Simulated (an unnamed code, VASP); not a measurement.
# SnS2 (Berndtite-2T): VASP beside the unnamed code, part 2 of 2

Wanted: the spread between two codes on one cell, functional and k mesh. The cell is taken from a series of runs on this material, whose earlier steps may have relaxed, scaled, displaced or heated it; both programs get it as it stands.

VASP 6.6.1 and the unnamed code.

So far: Set-up; VASP: zone-centre phonons, PBEsol with D3(BJ).

## Step 3: unnamed code: zone-centre phonons, PBEsol with D3(BJ)

Level of this step: the unnamed code beside VASP: Kohn-Sham DFT, plane waves, PBEsol with D3(BJ) (unnamed code).

The unnamed code runs on its PAW soft_1 files.

The same cell, functional and mesh now go to the unnamed code, which takes its cutoff from its data sets.

Input file input.yaml:

```yaml
crystal:
  lattice:
    - [3.6408516506, 0.0, 0.0]
    - [-1.8204258253, 3.1530700208, 0.0]
    - [0.0, 0.0, 5.7494523506]
  atoms:
    - { symbol: S, position: [0.3333333333, 0.6666666667, 0.2563995536] }
    - { symbol: S, position: [0.6666666667, 0.3333333333, 0.7436004464] }
    - { symbol: Sn, position: [0.0, 0.0, 0.0] }
kpoints:
  mp_grid: { grid: [12, 12, 8] }
hamiltonian:
  xc: pbesol
  dispersion: d3bj
  pseudopotentials: { kind: paw, paw: { folder: soft_1 }, xc_functional: pbe }
scf:
  occupations: { method: fixed }
output:
  eigenvalues: true
phonons:
  method: dfpt
  dielectric: true
  rigid_motions: translations
```

Started as:

```bash
$ dft run input.yaml --threads 4 --pin off --max-ram 10240MiB --backend cpu --events-out ev --progress --plain --runs-dir out
```

Numbers of over 12 decimals in the logs are rounded to 6 here.

The log of the run:

```text
Engine: dft, x86_64-unknown-linux-gnu
Pseudopotentials: kind: paw
Pseudopotential: S, paw, valence charge 6, recommended cutoff 420 eV (normal), soft_1/S.paw
Pseudopotential: Sn, paw, valence charge 14, recommended cutoff 420 eV (normal), soft_1/Sn.paw
Functional definition: PBEsol
  exchange = pbesol_x
  correlation = pbesol_c
Crystal: 3 atoms, lattice volume = 66.003 Å³
Basis set: ecut = 420 eV, 1291 PW (Γ), exchange–correlation on 50×50×80 points (8 copies of the dense FFT grid, shifted against one another)
Bands: 17, of which v1, the nominal top of the filled ones, is band 13 counted from 1 (12 counted from 0)
Symmetry: 12 space group operations
k-points: 320 of 1152 (irreducible under 2 space group operations, time reversal used)
Non-local potential: S, projectors of the file, l = 0: 2, l = 1: 2, l = 2: 1
Non-local potential: Sn, projectors of the file, l = 0: 2, l = 1: 2, l = 2: 2, l = 3: 1
PAW form: soft (Blöchl's): semilocal exchange-correlation on the pseudo side does not see the compensation charge
PAW frozen core: S, regenerated for the run's functional, and the local potential with it (the file was generated under x = pbe(κ = 0.804, μ = 0.219515), c = pbe(β = 0.066725))
PAW frozen core: Sn, regenerated for the run's functional, and the local potential with it (the file was generated under x = pbe(κ = 0.804, μ = 0.219515), c = pbe(β = 0.066725))
PAW one-centre angular grid: S, 110 points (default); XC on 64 Gauss nodes
PAW one-centre angular grid: Sn, 590 points (default); XC on 64 Gauss nodes
Initial density: superposition of atomic densities (chi_scale 0.1, normalization cell, long waves kept (reshape's long-wave potential 0.07 eV rms))
Initial wavefunctions: pseudopotential atomic-orbital guess
Functional: x = pbesol(κ = 0.804, μ = 0.123457), c = pbesol(β = 0.046)
SCF iter   1: F=—  HF=-7721.993897 eV  |F-HF|=—  |Δ(HF+E_count)|=         —  Δρ=3.13e-2  dr2=7.99e-1  ethr=3.10e-3  ⟨swp⟩=5.0  Hψ=26892  notcnv=0  defer=598
preconditioner: auto → Resta (q_TF=auto, 2.336 Å⁻¹)  ε∞=3.1  [insulator: Δε(μ)=1.294 eV  Ē_g=16.162 eV  n_scr=22 (ndim 8)  ℏωp=23.3 eV  f_vac=0.002  ε∞_Penn≈3.1]
SCF iter   2: F=—  HF=-7721.801895 eV  |F-HF|=—  |Δ(HF+E_count)|=   1.92e-1  Δρ=1.62e-2  dr2=1.64e-1  ethr=3.07e-3  ⟨swp⟩=2.0  Hψ=8547  notcnv=0  defer=608
SCF iter   3: F=—  HF=-7721.770909 eV  |F-HF|=—  |Δ(HF+E_count)|=   3.10e-2  Δρ=3.17e-3  dr2=4.66e-3  ethr=6.33e-4  ⟨swp⟩=2.0  Hψ=7708  notcnv=0  defer=633
SCF iter   4: F=—  HF=-7721.771868 eV  |F-HF|=—  |Δ(HF+E_count)|=   9.59e-4  Δρ=8.21e-4  dr2=6.88e-4  ethr=1.79e-5  ⟨swp⟩=3.0  Hψ=11790  notcnv=0  defer=635
SCF iter   5: F=—  HF=-7721.771708 eV  |F-HF|=—  |Δ(HF+E_count)|=   1.60e-4  Δρ=2.49e-4  dr2=8.36e-5  ethr=2.65e-6  ⟨swp⟩=2.0  Hψ=10177  notcnv=0  defer=635
SCF iter   6: F=—  HF=-7721.771754 eV  |F-HF|=—  |Δ(HF+E_count)|=   4.60e-5  Δρ=1.80e-4  dr2=5.15e-5  ethr=3.21e-7  ⟨swp⟩=2.7  Hψ=8983  notcnv=0  defer=635
SCF iter   7: F=—  HF=-7721.771741 eV  |F-HF|=—  |Δ(HF+E_count)|=   1.25e-5  Δρ=6.09e-5  dr2=4.53e-6  ethr=1.98e-7  ⟨swp⟩=2.0  Hψ=6803  notcnv=0  defer=256
SCF iter   8: F=—  HF=-7721.771741 eV  |F-HF|=—  |Δ(HF+E_count)|=   6.15e-7  Δρ=7.18e-6  dr2=5.58e-8  ethr=1.74e-8  ⟨swp⟩=2.1  Hψ=7462  notcnv=0  defer=18
SCF iter   9: F=—  HF=-7721.771740 eV  |F-HF|=—  |Δ(HF+E_count)|=   8.44e-7  Δρ=2.11e-6  dr2=6.03e-9  ethr=2.15e-10  ⟨swp⟩=2.5  Hψ=8717  notcnv=0  defer=8
SCF iter  10: F=—  HF=-7721.771740 eV  |F-HF|=—  |Δ(HF+E_count)|=   2.39e-9  Δρ=3.05e-7  dr2=1.20e-10  ethr=2.32e-11  ⟨swp⟩=2.9  Hψ=9440  notcnv=0  defer=8
SCF iter  11: F=-7721.771740 eV  HF=-7721.771740 eV  |F-HF|=3.64e-12  |Δ(HF+E_count)|=  2.73e-12  Δρ=5.04e-8  dr2=2.35e-12  ethr=1.00e-12  ⟨swp⟩=10.0  Hψ=37643  notcnv=0
SCF 1 converged in 11 iterations: F = -7721.771740 eV  dr2 = 2.35e-12
  greatest PAW one-centre occupation: 0.994 electrons in one spin orbital (limit 2), on the Sn atom at site 2 (counted from 0), in its partial waves of l = 2
DFPT response loops at Γ: preconditioner auto → Resta (q_TF=auto, 2.336 Å⁻¹)  ε∞=7.1 (no band partly filled); β = 1.00, the filter's whole step (`scf.mixing.beta` (0.50) is not read by the response loops at its default; to damp them type it under 1.00, their step now; it binds the ground state too); Broyden in place of MSR1
── the response to a field inside a basis, on 12×12×8 k-points: an SCF that follows is theirs, and a resumed run solves both again ──
Bands: 14, of which v1, the nominal top of the filled ones, is band 13 counted from 1 (12 counted from 0)
k-points: 312 of 1152 (irreducible under 4 space group operations)
Initial density: handed on by an earlier stage of this run
Initial wavefunctions: pseudopotential atomic-orbital guess (no wavefunctions were taken with the density)
Eigensolver: Dense (312 Hₖ)
SCF iter   1: F=—  HF=-7721.762857 eV  |F-HF|=—  |Δ(HF+E_count)|=         —  Δρ=1.01e-4  dr2=1.18e-6  ethr=1.00e-1
preconditioner: auto → Resta (q_TF=auto, 2.336 Å⁻¹)  ε∞=4.0  [insulator: Δε(μ)=1.171 eV  Ē_g=13.427 eV  n_scr=22 (ndim 8)  ℏωp=23.3 eV  f_vac=0.014  ε∞_Penn≈4.0]
SCF iter   2: F=—  HF=-7721.762858 eV  |F-HF|=—  |Δ(HF+E_count)|=   1.88e-6  Δρ=5.40e-5  dr2=3.80e-7  ethr=4.55e-9
SCF iter   3: F=-7721.762859 eV  HF=-7721.762859 eV  |F-HF|=3.05e-9  |Δ(HF+E_count)|=   7.62e-7  Δρ=4.43e-6  dr2=1.29e-8  ethr=1.46e-9
SCF 1 converged in 3 iterations: F = -7721.762859 eV  dr2 = 1.29e-8
DFPT response loops at Γ: preconditioner auto → Resta (q_TF=auto, 2.336 Å⁻¹)  ε∞=7.2 (no band partly filled); β = 1.00, the filter's whole step (`scf.mixing.beta` (0.50) is not read by the response loops at its default; to damp them type it under 1.00, their step now; it binds the ground state too); Broyden in place of MSR1
SCF converged after 11 iterations
Free energy (F): -7721.771740 eV
Harris-Foulkes:  -7721.771740 eV  (|F-HF|=3.64e-12)
Internal energy: -7721.771740 eV  (E = F + TS)
E sigma→0 (E₀):  -7721.771740 eV
Fermi energy:    7.005762 eV
--- Per-component energies (eV) ---
  E_band       = -110.142317
  E_kinetic    = 379.740403
  E_local      = -1680.275449  (includes V_loc(G=0)·N_el)
  E_nonlocal   = 216.907069
  E_hartree    = 782.347589
  E_xc         = -299.986100
  E_vxc        = -244.811987  (∫ρ·V_xc dr)
  E_paw        = -5482.958319  (= ΣΔE_a)
  E_vpaw       = -346.397827  (= ΣTr[D̂ρ^β])
  E_aug_tail   = 0.000292  (compensation charges beyond the density's cutoff)
  E_ewald      = -1637.075400
  E_disp       = -0.880563  (pairwise vdW)
  E_core_change = 0.408738  (= ΣΔE_core)
  E_smearing   = -0.000000  (= −TS)
  E_closure    = 0.000000  (closes the sum)
  Σ components = -7721.771740   (vs F -7721.771740, Δ=0.00e0)
--- Band table (eV; the first three rows and the last of 320) ---
  k-point 0: bands = [... 9 lower, 6.2283, 6.4712, 6.4712, 6.9998, 8.7015, 10.3732, 12.2484, 12.2484]
  k-point 1: bands = [... 9 lower, 6.2020, 6.5074, 6.5074, 6.6057, 9.0011, 10.3907, 12.1961, 12.1961]
  k-point 2: bands = [... 9 lower, 6.1561, 6.1561, 6.5777, 6.5777, 9.4949, 10.4308, 12.0754, 12.0754]
  k-point 319: bands = [... 9 lower, 3.1950, 3.9981, 6.3191, 6.4591, 9.6899, 11.9910, 12.6289, 13.5477]
--- Phonons (Γ-DFPT): 4 representative perturbations + reference, on 320 of 1152 k-points (Σ response iterations 12) ---
  k mesh reduced under 2 symmetry operations, with k and −k counted as one. Each operation leaves every solved perturbation unchanged. A smaller set is not considered because the run solves the response to a homogeneous field
  ASR residual: 4.143e-5 → 0.000e0 eV/Å²; symmetrization residual: 4.518e-6 eV/Å²
  pairwise dispersion correction: d3bj (s6 = 1.0, s8 = 2.9491, a1 = 0.4466, a2_bohr = 6.1742), with the weights of each atom's references fixed at the reference crystal's, and the forces and stress that the weights' published response gives there kept as a pressure on the atom's counted neighbours (hamiltonian.dispersion)
  ASR residual per site (eV/Å²): 4.14e-5 4.14e-5 1.84e-5
  Γ frequencies (cm⁻¹): 0.00 0.00 0.00 206.37 206.37 210.11 210.11 308.20 337.58
  ε∞ (high-frequency dielectric tensor):
        9.116517    -0.000000     0.000000
       -0.000000     9.116517    -0.000000
        0.000000    -0.000000     7.345818
  ε⁰ (static dielectric tensor: ions relaxed, cell fixed):
       19.318896    -0.000000     0.000000
       -0.000000    19.318896    -0.000000
        0.000000    -0.000000     7.987605
  ε⁰ − ε∞ (ionic part):
       10.202378    -0.000000     0.000000
       -0.000000    10.202378    -0.000000
        0.000000    -0.000000     0.641787
  softest optical mode at Γ: 206.37 cm⁻¹; the repairs (sum rule, projections) moved no ω² at Γ by more than (0.83 cm⁻¹)²
  Born effective charges Z* (e; rows j = field, columns β = displacement):
    site 0:
        -2.46300   -0.00000   -0.00000
         0.00000   -2.46300    0.00000
        -0.00000    0.00000   -1.01048
    site 1:
        -2.46300    0.00000   -0.00000
        -0.00000   -2.46300    0.00000
        -0.00000    0.00000   -1.01048
    site 2:
         4.92601   -0.00000    0.00000
        -0.00000    4.92601   -0.00000
         0.00000   -0.00000    2.02095
  Z* charge neutrality: 1.215e-3 e pre-enforcement
  solved inside a basis spanned on kpoints, on 12×12×8 k-points, its susceptibility summed on 20×20×12: ε∞ is read to err by 3.3e-2, Z* by 2.2e-2 e (field_mesh: kpoints solves on kpoints); Z* is corrected for what the basis lacks
  optical modes at Γ without the LO–TO term, one row a degenerate level:
      ω (cm⁻¹)  modes    IR ((D/Å)²/amu)
        206.37      2            26.8936
        210.11      2             0.0000
        308.20      1             0.0000
        337.58      1             2.2633
  optical modes at Γ + LO–TO along q̂ = [1.0000, 0.0000, 0.0000]:
      ω (cm⁻¹)  modes    IR ((D/Å)²/amu)
        206.37      1            13.4468
        210.11      2             0.0000
[...]
optical modes at Γ + LO–TO along q̂ = [0.0000, 1.0000, 0.0000]:
      ω (cm⁻¹)  modes    IR ((D/Å)²/amu)
[...]
210.11      2             0.0000
        300.42      1            13.4468
        308.20      1             0.0000
        337.58      1             2.2633
  optical modes at Γ + LO–TO along q̂ = [0.0000, 0.0000, 1.0000]:
      ω (cm⁻¹)  modes    IR ((D/Å)²/amu)
        206.37      2            26.8936
        210.11      2             0.0000
        308.20      1             0.0000
        352.02      1             2.2633
```

Wall time 4 min (4 threads of AMD EPYC (Zen 3), shared host); peak memory 1.6 GiB.

In the SCF lines HF is the Harris–Foulkes energy and dr2 the Hartree energy of the density residual, in eV; the loop may stop once dr2 is under the threshold and the program's other checks hold. Hψ counts applications of the Hamiltonian.

## Step 4: Comparison

Known differences besides the potentials themselves: fixed occupations in the unnamed code, narrow Gaussian smearing in VASP; the cutoff is 420 eV in the unnamed code and 500 eV in VASP; the unnamed code makes its cores anew for this functional, VASP keeps those of its PBE data sets; the unnamed code takes the dispersion share of the force constants at frozen C6 weights, VASP differentiates the full forces; VASP uses finite displacements, the unnamed code perturbation theory. Total energies have different zeros and are not compared.

The two programs side by side:

| quantity | unnamed code | VASP | difference |
| --- | --- | --- | --- |
| optical mode 1 to 2 (cm⁻¹) | 206.4 | 205.1 | +0.60 % |
| optical mode 3 to 4 (cm⁻¹) | 210.1 | 209.1 | +0.48 % |
| optical mode 5 (cm⁻¹) | 308.2 | 308.7 | -0.17 % |
| optical mode 6 (cm⁻¹) | 337.6 | 338.0 | -0.13 % |

Modes are paired by rising frequency, not by their patterns, so a pair may set unlike modes beside each other; they are those without the splitting of longitudinal modes.

## Step 5: Summary of results

```yaml
r_m_s_difference_of_the_optical_zone_centre_modes_each_program_s_sorted_by_frequency_zone_centre_phonons_pbesol_with_d3_bj: 0.95 cm⁻¹
difference_in_optical_mode_1_to_2_zone_centre_phonons_pbesol_with_d3_bj: +0.6 %
```

What this shows: The r.m.s. difference of the optical zone-centre modes, each program's sorted by frequency is 0.95 cm⁻¹ (zone-centre phonons, PBEsol with D3(BJ)). Among the rows given in per cent, the largest difference of the zone-centre phonons, PBEsol with D3(BJ) pair is in optical mode 1 to 2, +0.6 %. How closely two codes agree says nothing of how well the functional describes the real material.

[Lines on the potential files, build, host, timing and source positions are cut from VASP's logs without a mark.]

[Logs are printed without paths, hosts, clocks, repeated set-up lines and the standing remarks that a program may print on its own settings, such as how far it seeks lower states.]

[Hosts, paths, dates, database ids (printed as entryN), source tags and the programs' standing remarks are cut or masked in the printed files.]

[VASP runs that did not converge can be left out without a line of their own.]
